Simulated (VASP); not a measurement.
Here is a VASP 6.6.1 calculation.

File INCAR:

```
  ALGO = Normal
  DIPOL = 0.5 0.5 0.500
  EDIFF = 1E-6
  EDIFFG = -0.03
  ENCUT = 520
  GGA = PS
  IBRION = 2
  IDIPOL = 3
  ISIF = 2
  ISMEAR = 0
  LASPH = True
  LCHARG = False
  LDIPOL = True
  LREAL = False
  LWAVE = False
  NELM = 60
  NSW = 90
  PREC = Accurate
  SIGMA = 0.1
```

Contents of KPOINTS:

```
k-points
0
Gamma
  12 12 1
```

POSCAR

```
Al
1.0
    2.8394270070      0.0000000000      0.0000000000
   -1.4197135035      2.4590159203      0.0000000000
    0.0000000000      0.0000000000     23.9551473290
Al
4
Selective dynamics
Direct
    0.6666666667      0.3333333333      0.3548297943  F F F
    0.3333333333      0.6666666667      0.4516099314  F F F
    0.0000000000      0.0000000000      0.5483900686  T T T
    0.6666666667      0.3333333333      0.6451702057  T T T
```

Potentials or basis: VASP PAW PBE potentials, release 64 (Al).

Run with:

```bash
$ cat potpaw_PBE.64/Al/POTCAR > POTCAR
$ mpirun -np 1 vasp_std > vasp.out
```

Problem. What does it give for the band gap on the k mesh?

Solution. Zero (bands 6 and 7 overlap by 1.88 eV).

Problem. What does it give for the energy gained by relaxing?

Solution. 0.2 meV/atom.

Final structure:
```
Al
1.0
     2.83943    0.00000    0.00000
    -1.41971    2.45902    0.00000
     0.00000    0.00000   23.95515
Al
4
Direct
  0.66667 0.33333 0.35483
  0.33333 0.66667 0.45161
  0.00000 0.00000 0.54780
  0.66667 0.33333 0.64535
```

Cost: the PBEsol relaxation behind this (4 atoms in its input) took 2.6 min of wall time on one MPI rank of Intel Xeon 8259CL. The host was shared with other jobs, which can slow a run.
